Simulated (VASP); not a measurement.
# ZrTaTe4 (P-3m1) in VASP: further runs

Runs on ZrTaTe4. Level: PBEsol+U. Tasks: single point.

All numbers are computed with VASP 6.6.1; they aren't measurements. Logs are shortened: lines on timing, memory, paths and dates and some standing lists are left out, and cuts for length are marked.

**1. The cell of the first run**

The structure is trigonal, space group P-3m1 (No. 164). The conventional cell has a = 3.833 Å, b = 3.833 Å, c = 14.508 Å, α = 90.00°, β = 90.00°, γ = 120.00°. Ta (site symmetry -3m) has 6 Te at 2.83 Å and 6 Ta at 3.83 Å within 3.9 Å. Within 3.9 Å of Te (site symmetry 3m) lie 3 Ta at 2.83 Å and 6 Te at 3.83 Å. Te (site symmetry 3m) has 3 Zr at 2.90 Å and 6 Te at 3.83 Å within 3.9 Å. Within 3.9 Å of Zr (site symmetry -3m) lie 6 Te at 2.90 Å and 6 Zr at 3.83 Å.

**2. Single point, PBEsol+U, collinear spin**

INCAR reads:

```
SYSTEM = ZrTaTe4
ALGO = Normal
EDIFF = 1E-6
ENCUT = 500
GGA = PS
GGA_COMPAT = .False.
ISIF = 2
ISMEAR = 0
ISPIN = 2
LASPH = .True.
LCHARG = .False.
LDAU = .True.
LDAUJ = 0 0 0
LDAUL = 2 -1 -1
LDAUPRINT = 1
LDAUTYPE = 2
LDAUU = 5 0 0
LMAXMIX = 4
LORBIT = 11
LREAL = .False.
LWAVE = .False.
MAGMOM = 1 0 0 0 0 0
NBANDS = 36
NELM = 200
PREC = Accurate
SIGMA = 0.05
```

KPOINTS reads:

```
k-points
0
Gamma
  6 6 2
  0 0 0
```

POSCAR reads:

```
ZrTaTe4
1.0
    3.8325258200      0.0000000000      0.0000000000
   -1.9162629100      3.3190647200      0.0000000000
    0.0000000000      0.0000000000     14.5082059000
Ta Te Zr
1 4 1
Direct
    0.0000000000      0.0000000000      0.0000000000
    0.3333333333      0.6666666667      0.8780300000
    0.3333333333      0.6666666667      0.3713200000
    0.6666666667      0.3333333333      0.6286800000
    0.6666666667      0.3333333333      0.1219700000
    0.0000000000      0.0000000000      0.5000000000
```

Potentials or basis: VASP PAW PBE potentials, release 64 (Ta_pv, Te, Zr_sv).

The run is started by

```
cat potpaw_PBE.64/Ta_pv/POTCAR potpaw_PBE.64/Te/POTCAR potpaw_PBE.64/Zr_sv/POTCAR > POTCAR
mpirun -np 1 vasp_std > vasp.out
```

OUTCAR:

```text
SYSTEM = ZrTaTe4
   EDIFF = 1E-6
   ENCUT = 500
   GGA = PS
   ISIF = 2
   ISMEAR = 0
   ISPIN = 2
   LASPH = .True.
   LORBIT = 11
   LREAL = .False.
   NELM = 200
   PREC = Accurate

 ion  position               nearest neighbor table
   1  0.000  0.000  0.000-   2 2.83   5 2.83   5 2.83   2 2.83   5 2.83   2 2.83
   2  0.333  0.667  0.878-   1 2.83   1 2.83   1 2.83
   3  0.333  0.667  0.371-   6 2.90   6 2.90   6 2.90
   4  0.667  0.333  0.629-   6 2.90   6 2.90   6 2.90
   5  0.667  0.333  0.122-   1 2.83   1 2.83   1 2.83
   6  0.000  0.000  0.500-   3 2.90   4 2.90   4 2.90   3 2.90   4 2.90   3 2.90

  LATTYP: Found a hexagonal cell.
 ALAT       =     3.8325258200
 C/A-ratio  =     3.7855468120

  Lattice vectors:

 A1 = (   3.8325258200,   0.0000000000,   0.0000000000)
 A2 = (  -1.9162629100,   3.3190647200,   0.0000000000)
 A3 = (   0.0000000000,   0.0000000000,  14.5082059000)

Analysis of symmetry for initial positions (statically):
=====================================================================
 Subroutine PRICEL returns:
 Original cell was already a primitive cell.

 Routine SETGRP: Setting up the symmetry group for a
 hexagonal supercell.

 Subroutine GETGRP returns: Found 12 space group operations
 (whereof 12 operations were pure point group operations)
 out of a pool of 24 trial point group operations.

The static configuration has the point symmetry D_3d.

Analysis of symmetry for dynamics (positions and initial velocities):
=====================================================================
 Subroutine PRICEL returns:
 Original cell was already a primitive cell.

 Routine SETGRP: Setting up the symmetry group for a
 hexagonal supercell.

 Subroutine GETGRP returns: Found 12 space group operations
 (whereof 12 operations were pure point group operations)
 out of a pool of 24 trial point group operations.

The dynamic configuration has the point symmetry D_3d.

Analysis of structural, dynamic, and magnetic symmetry:
=====================================================================
 Subroutine PRICEL returns:
 Original cell was already a primitive cell.

 Routine SETGRP: Setting up the symmetry group for a
 hexagonal supercell.

 Subroutine GETGRP returns: Found 12 space group operations
 (whereof 12 operations were pure point group operations)
 out of a pool of 24 trial point group operations.

The overall configuration has the point symmetry D_3d.

 Subroutine INISYM returns: Found 12 space group operations
 (whereof 12 operations are pure point group operations),
 and found     1 'primitive' translations

----------------------------------------------------------------------------------------

                                     Primitive cell

  volume of cell :     184.5502

  direct lattice vectors                    reciprocal lattice vectors
     3.832525820  0.000000000  0.000000000     0.260924530  0.150644848  0.000000000
    -1.916262910  3.319064720  0.000000000     0.000000000  0.301289696  0.000000000
     0.000000000  0.000000000 14.508205900     0.000000000  0.000000000  0.068926510

  length of vectors
     3.832525820  3.832525819 14.508205900     0.301289696  0.301289696  0.068926510

  position of ions in fractional coordinates (direct lattice)
     0.000000000  0.000000000  0.000000000
     0.333333333  0.666666667  0.878030000
     0.333333333  0.666666667  0.371320000
     0.666666667  0.333333333  0.628680000
     0.666666667  0.333333333  0.121970000
     0.000000000  0.000000000  0.500000000

  ion indices of the primitive-cell ions
   primitive index   ion index
                 1           1
                 2           2
                 3           3
                 4           4
[... 87 lines left out ...]
   LORBIT       =     11    0 simple, 1 ext, 2 COOP (PROOUT), +10 PAW based schemes
 LDA+U is selected, type is set to LDAUTYPE =  2
   angular momentum for each species LDAUL =     2   -1   -1
   U (eV)           for each species LDAUU =   5.0  0.0  0.0
   J (eV)           for each species LDAUJ =   0.0  0.0  0.0
   GGA     = PS    functional components
   LHFCALC =     F    Hartree Fock is set to
   AEXX    =    0.0000 exact exchange contribution
   IVDW    =     0    specifies the selected vdW correction
   LEPSILON=     F    determine dielectric tensor
   LRPA    =     F    only Hartree local field effects (RPA)
 spin polarized calculation
 Gauss-broadening in eV      SIGMA  =   0.05
  energy-cutoff  :      500.00
  volume of cell :      184.55
 maximum number of plane-waves:      4716
 NGX is ok and might be reduce to    28
   NGX = 13   NGY = 13   NGZ = 53

atom =   1  type =  1  l = 2

 onsite density matrix

spin component  1

  0.2128 -0.0000  0.0000 -0.0113 -0.0000
 -0.0000  0.3071  0.0000 -0.0000 -0.0113
  0.0000  0.0000  0.2165 -0.0000 -0.0000
 -0.0113 -0.0000 -0.0000  0.3071 -0.0000
 -0.0000 -0.0113 -0.0000 -0.0000  0.2128

spin component  2

  0.1426 -0.0000  0.0000  0.0532 -0.0000
 -0.0000  0.2137 -0.0000 -0.0000  0.0532
  0.0000 -0.0000  0.0974 -0.0000 -0.0000
  0.0532 -0.0000 -0.0000  0.2137 -0.0000
 -0.0000  0.0532 -0.0000 -0.0000  0.1426

 occupancies and eigenvectors

  o =  0.0974  v =  0.0000  0.0000  0.0000  0.0000  0.0000  0.0000  0.0000 -1.0000 -0.0000 -0.0000      0.0000  0.0000  0.0000  0.0000  0.0000  0.0000  0.0000  0.0000  0.0000  0.0000
  o =  0.1142  v =  0.0000  0.0000  0.0000  0.0000  0.0000  0.0000 -0.4715 -0.0000 -0.0000  0.8819      0.0000  0.0000  0.0000  0.0000  0.0000  0.0000  0.0000  0.0000  0.0000  0.0000
  o =  0.1142  v =  0.0000  0.0000  0.0000  0.0000  0.0000 -0.8819 -0.0000 -0.0000  0.4715  0.0000      0.0000  0.0000  0.0000  0.0000  0.0000  0.0000  0.0000  0.0000  0.0000  0.0000
  o =  0.2114  v =  0.0000  0.1176  0.0000  0.0000  0.9931  0.0000  0.0000  0.0000  0.0000  0.0000      0.0000  0.0000  0.0000  0.0000  0.0000  0.0000  0.0000  0.0000  0.0000  0.0000
  o =  0.2114  v =  0.9931 -0.0000 -0.0000  0.1176 -0.0000  0.0000  0.0000  0.0000  0.0000  0.0000      0.0000  0.0000  0.0000  0.0000  0.0000  0.0000  0.0000  0.0000  0.0000  0.0000
  o =  0.2165  v = -0.0000  0.0000 -1.0000 -0.0000  0.0000  0.0000  0.0000  0.0000  0.0000  0.0000      0.0000  0.0000  0.0000  0.0000  0.0000  0.0000  0.0000  0.0000  0.0000  0.0000
  o =  0.2421  v =  0.0000  0.0000  0.0000  0.0000  0.0000  0.0000 -0.8819  0.0000  0.0000 -0.4715      0.0000  0.0000  0.0000  0.0000  0.0000  0.0000  0.0000  0.0000  0.0000  0.0000
  o =  0.2421  v =  0.0000  0.0000  0.0000  0.0000  0.0000  0.4715  0.0000 -0.0000  0.8819 -0.0000      0.0000  0.0000  0.0000  0.0000  0.0000  0.0000  0.0000  0.0000  0.0000  0.0000
  o =  0.3084  v =  0.0000 -0.9931 -0.0000 -0.0000  0.1176  0.0000  0.0000  0.0000  0.0000  0.0000      0.0000  0.0000  0.0000  0.0000  0.0000  0.0000  0.0000  0.0000  0.0000  0.0000
  o =  0.3084  v =  0.1176  0.0000  0.0000 -0.9931 -0.0000  0.0000  0.0000  0.0000  0.0000  0.0000      0.0000  0.0000  0.0000  0.0000  0.0000  0.0000  0.0000  0.0000  0.0000  0.0000

 number of electron      46.9999999 magnetization       0.5521635

 Free energy of the ion-electron system (eV)
  ---------------------------------------------------
  ext. energy  EPLUGINS =         0.00000000
  ---------------------------------------------------
  free energy    TOTEN  =       -34.89450027 eV

  energy without entropy =      -34.88826893  energy(sigma->0) =      -34.89138460

 E-fermi :   5.7450     XC(G=0):  -9.5692

 val. band max:        5.7403117820   @ k =   0.3333   0.1667   0.0000
 cond. band min:       5.7566176551   @ k =   0.3333   0.1667   0.5000
 fundamental gap:      0.0163058731
 Fermi energy:         5.7449713510

 spin component 1

 k-point     1 :       0.0000    0.0000    0.0000
  band No.  band energies     occupation
      1     -43.4460      1.00000
      2     -30.9688      1.00000
      3     -30.9688      1.00000
      4     -30.8550      1.00000
      5     -21.5196      1.00000
      6     -21.4484      1.00000
[... 521 lines left out ...]
     34       9.4939      0.00000
     35      10.4730      0.00000
 Fermi energy:         5.7449713510

 spin component 2

 k-point     1 :       0.0000    0.0000    0.0000
  band No.  band energies     occupation
      1     -43.4430      1.00000
      2     -30.6976      1.00000
      3     -30.6976      1.00000
      4     -30.5359      1.00000
      5     -21.5156      1.00000
      6     -21.4452      1.00000
[... 521 lines left out ...]
     34       9.7450      0.00000
     35      10.4828      0.00000
 [bands above 35 left out]

------------------------ aborting loop because EDIFF is reached ----------------------------------------

  FORCE on cell =-STRESS in cart. coord.  units (eV):
  Direction    XX          YY          ZZ          XY          YZ          ZX
  --------------------------------------------------------------------------------------
  -------------------------------------------------------------------------------------
  Total       -1.3129963     -1.3129963     -2.0902395     -0.0000000      0.0000000     -0.0000000
  in kB      -11.3988117    -11.3988117    -18.1464680     -0.0000000      0.0000000     -0.0000000
  external PRESSURE =     -13.6480305 kB  Pullay stress =       0.0000000 kB

 VOLUME and BASIS-vectors are now :
 -----------------------------------------------------------------------------
  energy-cutoff  :      500.00
  volume of cell :      184.55
      direct lattice vectors                 reciprocal lattice vectors
     3.832525820  0.000000000  0.000000000     0.260924530  0.150644848  0.000000000
    -1.916262910  3.319064720  0.000000000     0.000000000  0.301289696  0.000000000
     0.000000000  0.000000000 14.508205900     0.000000000  0.000000000  0.068926510

 POSITION                                       TOTAL-FORCE (eV/Angst)
 -----------------------------------------------------------------------------------
      0.00000      0.00000      0.00000         0.000000      0.000000     -0.000000
     -0.00000      2.21271     12.73864         0.000000     -0.000000     -0.117461
     -0.00000      2.21271      5.38719         0.000000     -0.000000      0.248906
      1.91626      1.10635      9.12102        -0.000000      0.000000     -0.248906
      1.91626      1.10635      1.76957        -0.000000      0.000000      0.117461
      0.00000      0.00000      7.25410         0.000000      0.000000     -0.000000
 -----------------------------------------------------------------------------------
    total drift:                               -0.000000     -0.000000      0.000000

  FREE ENERGIE OF THE ION-ELECTRON SYSTEM (eV)
  ---------------------------------------------------
  free  energy   TOTEN  =       -34.8945002697 eV

  energy  without entropy=      -34.8882689309  energy(sigma->0) =      -34.89138460

 total charge

# of ion       s       p       d       tot
------------------------------------------
    1        0.314   6.148   2.031   8.493
    2        1.382   1.992   0.050   3.425
    3        1.377   2.022   0.033   3.433
    4        1.377   2.022   0.033   3.433
    5        1.382   1.992   0.050   3.425
    6        2.161   5.986   1.554   9.701
--------------------------------------------------
tot          7.993  20.163   3.752  31.908

 magnetization (x)

# of ion       s       p       d       tot
------------------------------------------
    1        0.012   0.004   0.441   0.456
    2       -0.001  -0.042   0.005  -0.037
    3        0.000  -0.001   0.000  -0.001
    4        0.000  -0.001   0.000  -0.001
    5       -0.001  -0.042   0.005  -0.037
    6        0.000  -0.000   0.005   0.005
--------------------------------------------------
tot          0.011  -0.081   0.456   0.386
```

Run time: 6.3 min. Hardware: 1 thread of Oxide Virtual Turin-like, shared host; peak memory 0.39 GiB.

Results:

* Free energy: -34.8945 eV
* Pressure: -1.4 GPa
* Largest force: 0.249 eV/Å
* Net moment: 0.55 μB per cell
* Site moments: Ta +0.46; Te -0.04, -0.00 (each value once); Zr +0.01 μB
* Valence electrons inside the program's atomic spheres: Ta 8.49; Te 3.42, 3.43 (each value once); Zr 9.70

Forces in eV/Å, atoms in the order of the input:
```
Ta   0.000  0.000  0.000
Te   0.000  0.000 -0.117
Te   0.000  0.000  0.249
Te   0.000  0.000 -0.249
Te   0.000  0.000  0.117
Zr   0.000  0.000  0.000
```

Levels at points of the mesh, in eV from the Fermi level:
Spin up:
| k point | band 21 | band 22 | band 23 | band 24 | band 25 | band 26 | band 27 | band 28 |
| --- | --- | --- | --- | --- | --- | --- | --- | --- |
| (0.00, 0.00, 0.00) | -0.37 | -0.12 | 0.17 | 0.17 | 0.89 | 0.90 | 0.90 | 0.99 |
| (0.50, 0.00, 0.00) | -1.50 | -1.47 | -1.14 | -0.50 | -0.17 | 1.32 | 1.44 | 2.47 |
| (0.00, 0.00, 0.50) | -0.37 | 0.17 | 0.17 | 0.19 | 0.89 | 0.89 | 0.93 | 0.99 |
| (0.50, 0.00, 0.50) | -1.78 | -1.47 | -1.03 | -0.51 | -0.15 | 1.32 | 1.44 | 2.49 |
Spin down:
| k point | band 20 | band 21 | band 22 | band 23 | band 24 | band 25 | band 26 | band 27 |
| --- | --- | --- | --- | --- | --- | --- | --- | --- |
| (0.00, 0.00, 0.00) | 0.14 | 0.14 | 0.38 | 0.55 | 0.55 | 0.90 | 0.90 | 0.99 |
| (0.50, 0.00, 0.00) | -1.86 | -1.49 | -1.46 | -0.52 | -0.50 | -0.14 | 2.01 | 2.09 |
| (0.00, 0.00, 0.50) | 0.14 | 0.14 | 0.55 | 0.55 | 0.84 | 0.89 | 0.89 | 0.93 |
| (0.50, 0.00, 0.50) | -1.88 | -1.73 | -1.47 | -0.51 | -0.43 | -0.15 | 2.01 | 2.09 |

Eigenvalues of the final occupation matrices:
| site | spin | trace | eigenvalues |
| --- | --- | --- | --- |
| site 1 d | 1 | 1.26 | 0.21 0.21 0.22 0.31 0.31 |
| site 1 d | 2 | 0.81 | 0.10 0.11 0.11 0.24 0.24 |

Caveat: a moment this small can come from the mesh or the smearing; the PAW data sets were made with another functional, which shifts forces and pressure a little; spin-orbit coupling is left out, which moves the levels of the heavy elements; this functional lacks dispersion, which binds layers or chains, so the pressure and a relaxed spacing across them are unreliable; the U is typed as a test and isn't derived for this compound.

**3. Single point, PBEsol+U, collinear spin**

INCAR reads:

```
PREC = Accurate
ENCUT = 500
EDIFF = 1E-6
ISMEAR = 0
SIGMA = 0.05
LREAL = F
LASPH = T
NELM = 200
ALGO = Normal
ISIF = 2
LWAVE = F
LCHARG = T
ISPIN = 2
MAGMOM = 1.02 -0.11 -0.03 -0.03 -0.11 -0.14
LORBIT = 11
NUPDOWN = 0.75
LMAXMIX = 4
LDAU = T
LDAUTYPE = 2
LDAUL = 2 -1 -1
LDAUU = 5 0 0
LDAUJ = 0 0 0
LDAUPRINT = 1
GGA = PS
LELF = T
LVHAR = T
NBANDS = 36
GGA_COMPAT = F
```

KPOINTS reads:

```
regular mesh
0
Gamma
  6 6 2
```

POSCAR is that of step 2.

Potentials or basis: VASP PAW PBE potentials, release 64 (Ta_pv, Te, Zr_sv).

The run is started by

```
cat potpaw_PBE.64/Ta_pv/POTCAR potpaw_PBE.64/Te/POTCAR potpaw_PBE.64/Zr_sv/POTCAR > POTCAR
mpirun -np 1 vasp_std > vasp.out
```

Run time: 6.4 min. Hardware: 1 thread of Oxide Virtual Turin-like, shared host; peak memory 0.39 GiB.

Results (log left out):

* Free energy: -34.8859 eV
* Pressure: -1.4 GPa
* Largest force: 0.185 eV/Å
* Net moment: 0.75 μB per cell
* Site moments: Ta +0.46; Te -0.04, +0.01 (each value once); Zr +0.09 μB
* Valence electrons inside the program's atomic spheres: Ta 8.49; Te 3.42, 3.43 (each value once); Zr 9.71

Forces on the atoms (eV/Å):
```
Ta   0.000  0.000  0.000
Te   0.000  0.000 -0.115
Te   0.000  0.000  0.185
Te   0.000  0.000 -0.185
Te   0.000  0.000  0.115
Zr   0.000  0.000  0.000
```

Stress tensor (GPa, compression positive):
```
-1.34  0.00  0.00
 0.00 -1.34  0.00
 0.00  0.00 -1.58
```

Eigenvalues of the final occupation matrices:
```csv
site,spin,trace,eigenvalues
site 1 d,1,1.26,0.21 0.21 0.22 0.31 0.31
site 1 d,2,0.81,0.10 0.11 0.11 0.24 0.24
```

Caveat: the PAW data sets were made with another functional, which shifts forces and pressure a little; spin-orbit coupling is left out, which moves the levels of the heavy elements; this functional lacks dispersion, which binds layers or chains, so the pressure and a relaxed spacing across them are unreliable; the total moment is fixed, so each spin has its own Fermi level and the state may be an excited one; the U is typed as a test and isn't derived for this compound.

[end of part 1 of 2]
